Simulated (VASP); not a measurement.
Input of a VASP 6.6.1 run:

The input run.py:

```python
from ase.calculators.vasp import Vasp
from ase.dft.bandgap import bandgap
from ase.spacegroup import crystal

atoms = crystal(
    ['Ac', 'Br'],
    basis=[[0.6666666667, 0.3333333333, 0.75], [0.292, 0.9170000001, 0.75]],
    spacegroup=176,
    setting=1,
    cellpar=[8.07, 8.07, 4.69, 90.0, 90.0, 120.0],
    primitive_cell=True,
)
calc = Vasp(
    directory='calc',
    xc='pbe',
    pp='PBE',
    setups='recommended',
    prec='Accurate',
    encut=520,
    ediff=1e-07,
    ismear=0,
    sigma=0.02,
    lreal=False,
    lasph=True,
    nelm=60,
    algo='Normal',
    isif=2,
    lwave=False,
    lcharg=False,
    kpts=[4, 4, 6],
    gamma=True,
)
atoms.calc = calc

print('energy (eV):', atoms.get_potential_energy())
print('free energy (eV):', atoms.get_potential_energy(force_consistent=True))
print('forces (eV/A):')
print(atoms.get_forces())
print('stress (eV/A^3, Voigt):', atoms.get_stress())
print('Fermi level (eV):', calc.get_fermi_level())
gap, top, bottom = bandgap(calc)
print('band gap (eV):', gap, 'from (spin, k, band)', top, 'to', bottom)
```

Potentials or basis: VASP PAW PBE potentials, release 64 (Ac, Br).

Launch:

```bash
$ python run.py
```

Predict the largest force.

0.202 eV/Å.

Estimate the band gap on the k mesh.

3.99 eV, direct.

Estimate the pressure.

0.7 GPa.

Forces on the atoms (eV/Å):
```
Ac   0.000  0.000  0.000
Ac   0.000  0.000  0.000
Br   0.182 -0.087  0.000
Br  -0.015  0.201  0.000
Br  -0.167 -0.114  0.000
Br  -0.182  0.087  0.000
Br   0.015 -0.201  0.000
Br   0.167  0.114  0.000
```

Caveat: spin-orbit coupling is left out, which moves the levels of the heavy elements. PBE gaps usually lie below the measured ones, often by a third to a half.

Cost: the PBE single point behind this (8 atoms in its input) took 2.8 min of wall time on one MPI rank of Intel Xeon 6975P-C (Granite Rapids). The host was shared with other jobs.
